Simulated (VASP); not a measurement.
# SiO2 in VASP: notebook, part 2 of 2

VASP 6.6.1. Earlier steps stand in the parts before.

## Step 3: Single point, LDA (biaxial strain in the a-b plane: +1.5 %)

Contents of INCAR:

```
PREC = Accurate ; ENCUT = 520
EDIFF = 1E-6 ; ISMEAR = 0
SIGMA = 0.02 ; LREAL = False
LASPH = True ; NELM = 100
ALGO = Normal ; ISIF = 2
LWAVE = False ; LCHARG = True
GGA = CA ; LELF = True
LVHAR = True ; NBANDS = 44
```

Contents of KPOINTS:

```
regular mesh
0
Gamma
  6 6 6
```

Contents of POSCAR:

```
SiO2
1.0
    0.0000000000      4.7692087341      7.4519924035
    2.3824121446      0.0000000000      7.4519924035
    2.2990640132      4.7275729803      0.0266465114
Si O
4 8
Direct
    0.5630813687      0.5630813687      0.9369186313
    0.3130813687      0.3130813687      0.6869186313
    0.6869186313      0.6869186313      0.3130813687
    0.9369186313      0.9369186313      0.5630813687
    0.6250000000      0.1250000000      0.6250000000
    0.6250000000      0.6250000000      0.1250000000
    0.6250000000      0.6250000000      0.6250000000
    0.1250000000      0.6250000000      0.6250000000
    0.1856430184      0.8143569816      0.1856430184
    0.8143569816      0.1856430184      0.8143569816
    0.4356430184      0.0643569816      0.4356430184
    0.0643569816      0.4356430184      0.0643569816
```

Potentials or basis: VASP PAW LDA potentials, release 64 (Si, O).

Launch:

```
cat potpaw_LDA.64/Si/POTCAR potpaw_LDA.64/O/POTCAR > POTCAR
mpirun -np 1 vasp_std > vasp.out
```

OUTCAR:

```text
PREC = Accurate
   ENCUT = 520
   EDIFF = 1E-6
   ISMEAR = 0
   LREAL = False
   LASPH = True
   NELM = 100
   ISIF = 2
   GGA = CA

 ion  position               nearest neighbor table
   1  0.563  0.563  0.937-   7 1.60   6 1.61   9 1.62  10 1.63   4 2.98   4 3.02
   2  0.313  0.313  0.687-  12 1.60   8 1.62   5 1.62  11 1.62   3 2.98   3 3.02
   3  0.687  0.687  0.313-   7 1.60   6 1.61  12 1.62  11 1.63   2 2.98   2 3.02
   4  0.937  0.937  0.563-   9 1.60   8 1.62   5 1.62  10 1.62   1 2.98   1 3.02
   5  0.625  0.125  0.625-   2 1.62   4 1.62
   6  0.625  0.625  0.125-   1 1.61   3 1.61
   7  0.625  0.625  0.625-   1 1.60   3 1.60
   8  0.125  0.625  0.625-   2 1.62   4 1.62
   9  0.186  0.814  0.186-   4 1.60   1 1.62
  10  0.814  0.186  0.814-   4 1.62   1 1.63
  11  0.436  0.064  0.436-   2 1.62   3 1.63
  12  0.064  0.436  0.064-   2 1.60   3 1.62

  Warning from LATTYP: Got some problem with cell dimensions!
  Tried to take original basis but could not verify dimensions!
  LATTYP: Found a triclinic cell.
 ALAT       =     5.2570287861
 B/A-ratio  =     2.4504798907
 C/A-ratio  =     1.0141008638
 COS(alpha) =     0.0006086649
 COS(beta)  =     0.6090571267
 COS(gamma) =     0.6479270650

  Lattice vectors:

 A1 = (  -2.2990640132,  -4.7275729803,  -0.0266465114)
 A2 = (  -9.3629523156,  -4.6859372265,  -7.5052854263)
 A3 = (   2.3824121446,  -4.7692087341,   0.0000000000)

Analysis of symmetry for initial positions (statically):
=====================================================================
 Subroutine PRICEL returns:
 Original cell was already a primitive cell.

 Routine SETGRP: Setting up the symmetry group for a
 triclinic supercell.

 Subroutine GETGRP returns: Found  2 space group operations
 (whereof  1 operations were pure point group operations)
 out of a pool of  2 trial point group operations.

The static configuration has the point symmetry C_1 .
[... 165 lines left out ...]
   LRPA    =     F    only Hartree local field effects (RPA)
 non-spin polarized calculation
 Gauss-broadening in eV      SIGMA  =   0.02
  energy-cutoff  :      520.00
  volume of cell :      165.34
 maximum number of plane-waves:      4472
 NGX is ok and might be reduce to    70
   NGX = 33   NGY = 29   NGZ = 19

 number of electron      64.0000004 magnetization

 Free energy of the ion-electron system (eV)
  ---------------------------------------------------
  ext. energy  EPLUGINS =         0.00000000
  ---------------------------------------------------
  free energy    TOTEN  =      -103.62114767 eV

  energy without entropy =     -103.62114767  energy(sigma->0) =     -103.62114767

 E-fermi :   0.3218     XC(G=0):  -9.2665

 val. band max:        0.1562956789   @ k =   0.0000   0.0000   0.0000
 cond. band min:       5.6275175318   @ k =   0.0000   0.0000   0.0000
 fundamental gap:      5.4712218529
 Fermi energy:         0.3218210669

 k-point     1 :       0.0000    0.0000    0.0000
  band No.  band energies     occupation
      1     -18.9784      2.00000
      2     -18.0983      2.00000
      3     -17.9709      2.00000
      4     -16.9163      2.00000
      5     -16.8212      2.00000
      6     -16.7780      2.00000
[... 1117 lines left out ...]
     43      11.3578      0.00000
     44      11.4154      0.00000

 [... further k-points ...]

------------------------ aborting loop because EDIFF is reached ----------------------------------------

  FORCE on cell =-STRESS in cart. coord.  units (eV):
  Direction    XX          YY          ZZ          XY          YZ          ZX
  --------------------------------------------------------------------------------------
  -------------------------------------------------------------------------------------
  Total       -1.6203095     -4.4313173     -3.5645436      2.3127095     -1.0887684     -2.1687999
  in kB      -15.7012897    -42.9408066    -34.5415069     22.4108549    -10.5504953    -21.0163279
  external PRESSURE =     -31.0612011 kB  Pullay stress =       0.0000000 kB

 VOLUME and BASIS-vectors are now :
 -----------------------------------------------------------------------------
  energy-cutoff  :      520.00
  volume of cell :      165.34
      direct lattice vectors                 reciprocal lattice vectors
     0.000000000  4.769208734  7.451992404    -0.213077410  0.103237627  0.068121139
     2.382412145  0.000000000  7.451992404     0.212308787 -0.103621585  0.066316891
     2.299064013  4.727572980  0.026646511     0.214953984  0.107378186 -0.068721082

 POSITION                                       TOTAL-FORCE (eV/Angst)
 -----------------------------------------------------------------------------------
      3.49553      7.11480      8.41712        -0.103930      0.417444     -0.138422
      2.32516      4.74061      4.68446        -0.415459     -0.158697      0.832416
      2.35632      4.75617     10.24617         0.103930     -0.417444      0.138422
      3.52669      7.13037     13.97883         0.415459      0.158697     -0.832416
      1.73472      5.93549      5.60565         0.000000     -0.000000     -0.000000
      1.77639      3.57170      9.31832        -0.000000      0.000000     -0.000000
      2.92592      5.93549      9.33164         0.000000      0.000000     -0.000000
      2.92592      3.55088      5.60565         0.000000      0.000000     -0.000000
      2.36694      1.76301      7.45694        -0.486243      0.041230      0.350137
      2.31454      7.73377      7.47369         0.326006     -0.297370      0.161434
      1.15490      4.13721      3.73760        -0.326006      0.297370     -0.161434
      1.18584      0.61118      3.72771         0.486243     -0.041230     -0.350137
 -----------------------------------------------------------------------------------
    total drift:                               -0.000000     -0.000000     -0.000000

  FREE ENERGIE OF THE ION-ELECTRON SYSTEM (eV)
  ---------------------------------------------------
  free  energy   TOTEN  =      -103.6211476680 eV

  energy  without entropy=     -103.6211476680  energy(sigma->0) =     -103.62114767
```

Wall time 18 min (1 thread of Oxide Virtual Turin-like, shared host); peak memory 0.66 GiB.

Results:

* Free energy: -103.6211 eV
* Pressure: -3.1 GPa
* Largest force: 0.944 eV/Å
* Band gap on the k mesh: 5.47 eV

Forces in eV/Å, atoms in the order of the input:
```
Si  -0.104  0.417 -0.138
Si  -0.415 -0.159  0.832
Si   0.104 -0.417  0.138
Si   0.415  0.159 -0.832
O    0.000  0.000  0.000
O    0.000  0.000  0.000
O    0.000  0.000  0.000
O    0.000  0.000  0.000
O   -0.486  0.041  0.350
O    0.326 -0.297  0.161
O   -0.326  0.297 -0.161
O    0.486 -0.041 -0.350
```

Caveat: the cell differs from its parent crystal (biaxial strain in the a-b plane: +1.5 %); the cell stands under tension.
